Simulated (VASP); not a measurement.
# K3Ba (Pm-3m) in VASP: single point with r2SCAN

Aim: the single point of K3Ba with r2SCAN.

All numbers are computed with VASP 6.6.1; they aren't measurements. Logs are shortened: lines on timing, memory, paths and dates and some standing lists are left out, and cuts for length are marked.

## Step 1: Starting point

Symmetry: Pm-3m, No. 221, cubic system. The conventional cell has a = 6.563 Å, b = 6.563 Å, c = 6.563 Å, α = 90.00°, β = 90.00°, γ = 90.00°.

The cell comes from a database or a generator and needn't be the stable form of this composition.

## Step 2: Single point, r2SCAN

The input, POSCAR:

```
K3Ba
1.0
    6.5628970000      0.0000000000      0.0000000000
    0.0000000000      6.5628970000      0.0000000000
    0.0000000000      0.0000000000      6.5628970000
K Ba
3 1
Direct
    0.0000000000      0.5000000000      0.5000000000
    0.5000000000      0.0000000000      0.5000000000
    0.5000000000      0.5000000000      0.0000000000
    0.0000000000      0.0000000000      0.0000000000
```

The input, INCAR.step1:

```
SYSTEM = K3Ba
  ALGO = Normal
  EDIFF = 1E-4
  ENCUT = 520
  GGA = PE
  ISMEAR = 1
  LASPH = .TRUE.
  LCHARG = .FALSE.
  LREAL = .FALSE.
  LWAVE = .TRUE.
  NBANDS = 26
  NELM = 60
  PREC = Accurate
  SIGMA = 0.05
```

The input, INCAR.step2:

```
SYSTEM = K3Ba
  ALGO = Normal
  EDIFF = 1E-6
  ENCUT = 520
  ISIF = 2
  ISMEAR = 1
  ISTART = 1
  LASPH = .TRUE.
  LCHARG = .TRUE.
  LELF = .TRUE.
  LMIXTAU = .TRUE.
  LREAL = .FALSE.
  LVHAR = .TRUE.
  LWAVE = .FALSE.
  METAGGA = R2SCAN
  NBANDS = 26
  NELM = 60
  PREC = Accurate
  SIGMA = 0.05
```

The input, KPOINTS:

```
k-points
0
G
  4 4 4
  0 0 0
```

Potentials or basis: VASP PAW PBE potentials, release 64 (K_sv, Ba_sv).

Run with:

```
cat potpaw_PBE.64/K_sv/POTCAR potpaw_PBE.64/Ba_sv/POTCAR > POTCAR
cp INCAR.step1 INCAR
mpirun -np 1 vasp_std > vasp.out
cp INCAR.step2 INCAR
mpirun -np 1 vasp_std > vasp.out
```

OUTCAR:

```text
SYSTEM = K3Ba
   EDIFF = 1E-6
   ENCUT = 520
   ISIF = 2
   ISMEAR = 1
   ISTART = 1
   LASPH = .TRUE.
   LREAL = .FALSE.
   METAGGA = R2SCAN
   NELM = 60
   PREC = Accurate

 ion  position               nearest neighbor table
   1  0.000  0.500  0.500-
   2  0.500  0.000  0.500-
   3  0.500  0.500  0.000-
   4  0.000  0.000  0.000-

  LATTYP: Found a simple cubic cell.
 ALAT       =     6.5628970000

  Lattice vectors:

 A1 = (   6.5628970000,   0.0000000000,   0.0000000000)
 A2 = (   0.0000000000,   6.5628970000,   0.0000000000)
 A3 = (   0.0000000000,   0.0000000000,   6.5628970000)

Analysis of symmetry for initial positions (statically):
=====================================================================
 Subroutine PRICEL returns:
 Original cell was already a primitive cell.

 Routine SETGRP: Setting up the symmetry group for a
 simple cubic supercell.

 Subroutine GETGRP returns: Found 48 space group operations
 (whereof 48 operations were pure point group operations)
 out of a pool of 48 trial point group operations.

The static configuration has the point symmetry O_h .

Analysis of symmetry for dynamics (positions and initial velocities):
=====================================================================
 Subroutine PRICEL returns:
 Original cell was already a primitive cell.

 Routine SETGRP: Setting up the symmetry group for a
 simple cubic supercell.

 Subroutine GETGRP returns: Found 48 space group operations
 (whereof 48 operations were pure point group operations)
 out of a pool of 48 trial point group operations.

The dynamic configuration has the point symmetry O_h .

 Subroutine INISYM returns: Found 48 space group operations
 (whereof 48 operations are pure point group operations),
 and found     1 'primitive' translations

----------------------------------------------------------------------------------------

                                     Primitive cell

  volume of cell :     282.6746

  direct lattice vectors                    reciprocal lattice vectors
     6.562897000  0.000000000  0.000000000     0.152371735  0.000000000  0.000000000
     0.000000000  6.562897000  0.000000000     0.000000000  0.152371735  0.000000000
     0.000000000  0.000000000  6.562897000     0.000000000  0.000000000  0.152371735

  length of vectors
     6.562897000  6.562897000  6.562897000     0.152371735  0.152371735  0.152371735

[... 69 lines left out ...]
   EDIFF  = 0.1E-05   stopping-criterion for ELM
   LREAL  =      F    real-space projection
   EDIFFG = 0.1E-04   stopping-criterion for IOM
   NSW    =      0    number of steps for IOM
   IBRION =     -1    ionic relax: 0-MD 1-quasi-New 2-CG
   NFREE  =      0    steps in history (QN), initial steepest desc. (CG)
   ISIF   =      2    stress and relaxation
   ISYM   =      2    0-nonsym 1-usesym 2-fastsym
   POTIM  = 0.5000    time-step for ionic-motion
   TEBEG  =    0.0;   TEEND  =   0.0 temperature during run
   PSTRESS=    0.0 pullay stress
   NELECT =      37.0000    total number of electrons
   NUPDOWN=      -1.0000    fix difference up-down
   EMIN   =  10.00;   EMAX   =-10.00  energy-range for DOS
   EFERMI =   0.00;   METHOD = LEGACY
   ISMEAR =     1;   SIGMA  =   0.05  broadening in eV -4-tet -1-fermi 0-gaus
   EFERMI_NEDOS =   21; number of points for ismear=-14 and -15
   IALGO  =     38    algorithm
   IMIX   =      4    mixing-type and parameters
     AMIX     =   0.40;   BMIX     =  1.00
     AMIX_MAG =   1.60;   BMIX_MAG =  1.00
  volume/ion in A,a.u.               =      70.67       476.90
  Fermi-wavevector in a.u.,A,eV,Ry     =   0.831215  1.570768  9.400506  0.690918
  Thomas-Fermi vector in A             =   1.944064
   LORBIT       =      0    0 simple, 1 ext, 2 COOP (PROOUT), +10 PAW based schemes
   METAGGA = R2SCAN    functional components
   LHFCALC =     F    Hartree Fock is set to
   AEXX    =    0.0000 exact exchange contribution
   IVDW    =     0    specifies the selected vdW correction
   LEPSILON=     F    determine dielectric tensor
   LRPA    =     F    only Hartree local field effects (RPA)
 non-spin polarized calculation
 Methfessel and Paxton  Order N= 1 SIGMA  =   0.05
  energy-cutoff  :      520.00
  volume of cell :      282.67
 maximum number of plane-waves:      7664
 NGX is ok and might be reduce to    50
   NGX = 25   NGY = 25   NGZ = 25

 number of electron      36.9999991 magnetization

 Free energy of the ion-electron system (eV)
  ---------------------------------------------------
  ext. energy  EPLUGINS =         0.00000000
  ---------------------------------------------------
  free energy    TOTEN  =       -43.98923843 eV

  energy without entropy =      -43.98620416  energy(sigma->0) =      -43.98822701

 E-fermi :   0.3204     XC(G=0):  -6.4148

 val. band max:        0.3128897718   @ k =   0.2500   0.2500   0.2500
 cond. band min:       0.3609451903   @ k =   0.0000   0.0000   0.0000
 fundamental gap:      0.0480554185
 Fermi energy:         0.3203724384

 k-point     1 :       0.0000    0.0000    0.0000
  band No.  band energies     occupation
      1     -32.9513      2.00000
      2     -32.9464      2.00000
      3     -32.9464      2.00000
      4     -30.6574      2.00000
      5     -15.6993      2.00000
      6     -15.6993      2.00000
[... 279 lines left out ...]
     25       2.2302      0.00000
     26       2.2302      0.00000

------------------------ aborting loop because EDIFF is reached ----------------------------------------

  FORCE on cell =-STRESS in cart. coord.  units (eV):
  Direction    XX          YY          ZZ          XY          YZ          ZX
  --------------------------------------------------------------------------------------
  -------------------------------------------------------------------------------------
  Total        0.4176793      0.4176793      0.4176793      0.0000000      0.0000000      0.0000000
  in kB        2.3673734      2.3673734      2.3673734      0.0000000      0.0000000      0.0000000
  external PRESSURE =       2.3673734 kB  Pullay stress =       0.0000000 kB

 VOLUME and BASIS-vectors are now :
 -----------------------------------------------------------------------------
  energy-cutoff  :      520.00
  volume of cell :      282.67
      direct lattice vectors                 reciprocal lattice vectors
     6.562897000  0.000000000  0.000000000     0.152371735  0.000000000  0.000000000
     0.000000000  6.562897000  0.000000000     0.000000000  0.152371735  0.000000000
     0.000000000  0.000000000  6.562897000     0.000000000  0.000000000  0.152371735

 POSITION                                       TOTAL-FORCE (eV/Angst)
 -----------------------------------------------------------------------------------
      0.00000      3.28145      3.28145         0.000000      0.000000      0.000000
      3.28145      0.00000      3.28145         0.000000      0.000000      0.000000
      3.28145      3.28145      0.00000         0.000000      0.000000      0.000000
      0.00000      0.00000      0.00000         0.000000      0.000000      0.000000
 -----------------------------------------------------------------------------------
    total drift:                                0.000000     -0.000000      0.000000

  FREE ENERGIE OF THE ION-ELECTRON SYSTEM (eV)
  ---------------------------------------------------
  free  energy   TOTEN  =       -43.9892384282 eV

  energy  without entropy=      -43.9862041623  energy(sigma->0) =      -43.98822701
```

OUTCAR.step1:

```text
SYSTEM = K3Ba
   EDIFF = 1E-4
   ENCUT = 520
   GGA = PE
   ISMEAR = 1
   LASPH = .TRUE.
   LREAL = .FALSE.
   NELM = 60
[... 501 lines left out ...]
      3.28145      0.00000      3.28145         0.000000      0.000000      0.000000
      3.28145      3.28145      0.00000         0.000000      0.000000      0.000000
      0.00000      0.00000      0.00000         0.000000      0.000000      0.000000
 -----------------------------------------------------------------------------------
    total drift:                                0.000000     -0.000000      0.000000

  FREE ENERGIE OF THE ION-ELECTRON SYSTEM (eV)
  ---------------------------------------------------
  free  energy   TOTEN  =        -4.6059975827 eV

  energy  without entropy=       -4.6024545406  energy(sigma->0) =       -4.60481657
```

It took 5.1 min on 1 thread of Intel Xeon Platinum 8375C at 2.90GHz (Ice Lake), shared host; peak memory 0.42 GiB.

What came out:

```
Free energy            : -43.9892 eV
Pressure               : 0.2 GPa
Band gap on the k mesh : none (metal or under the smearing width)
```

Caveat: the PAW data sets were made with another functional, which shifts forces and pressure a little. Spin-orbit coupling is left out, which matters for the levels of Ba.
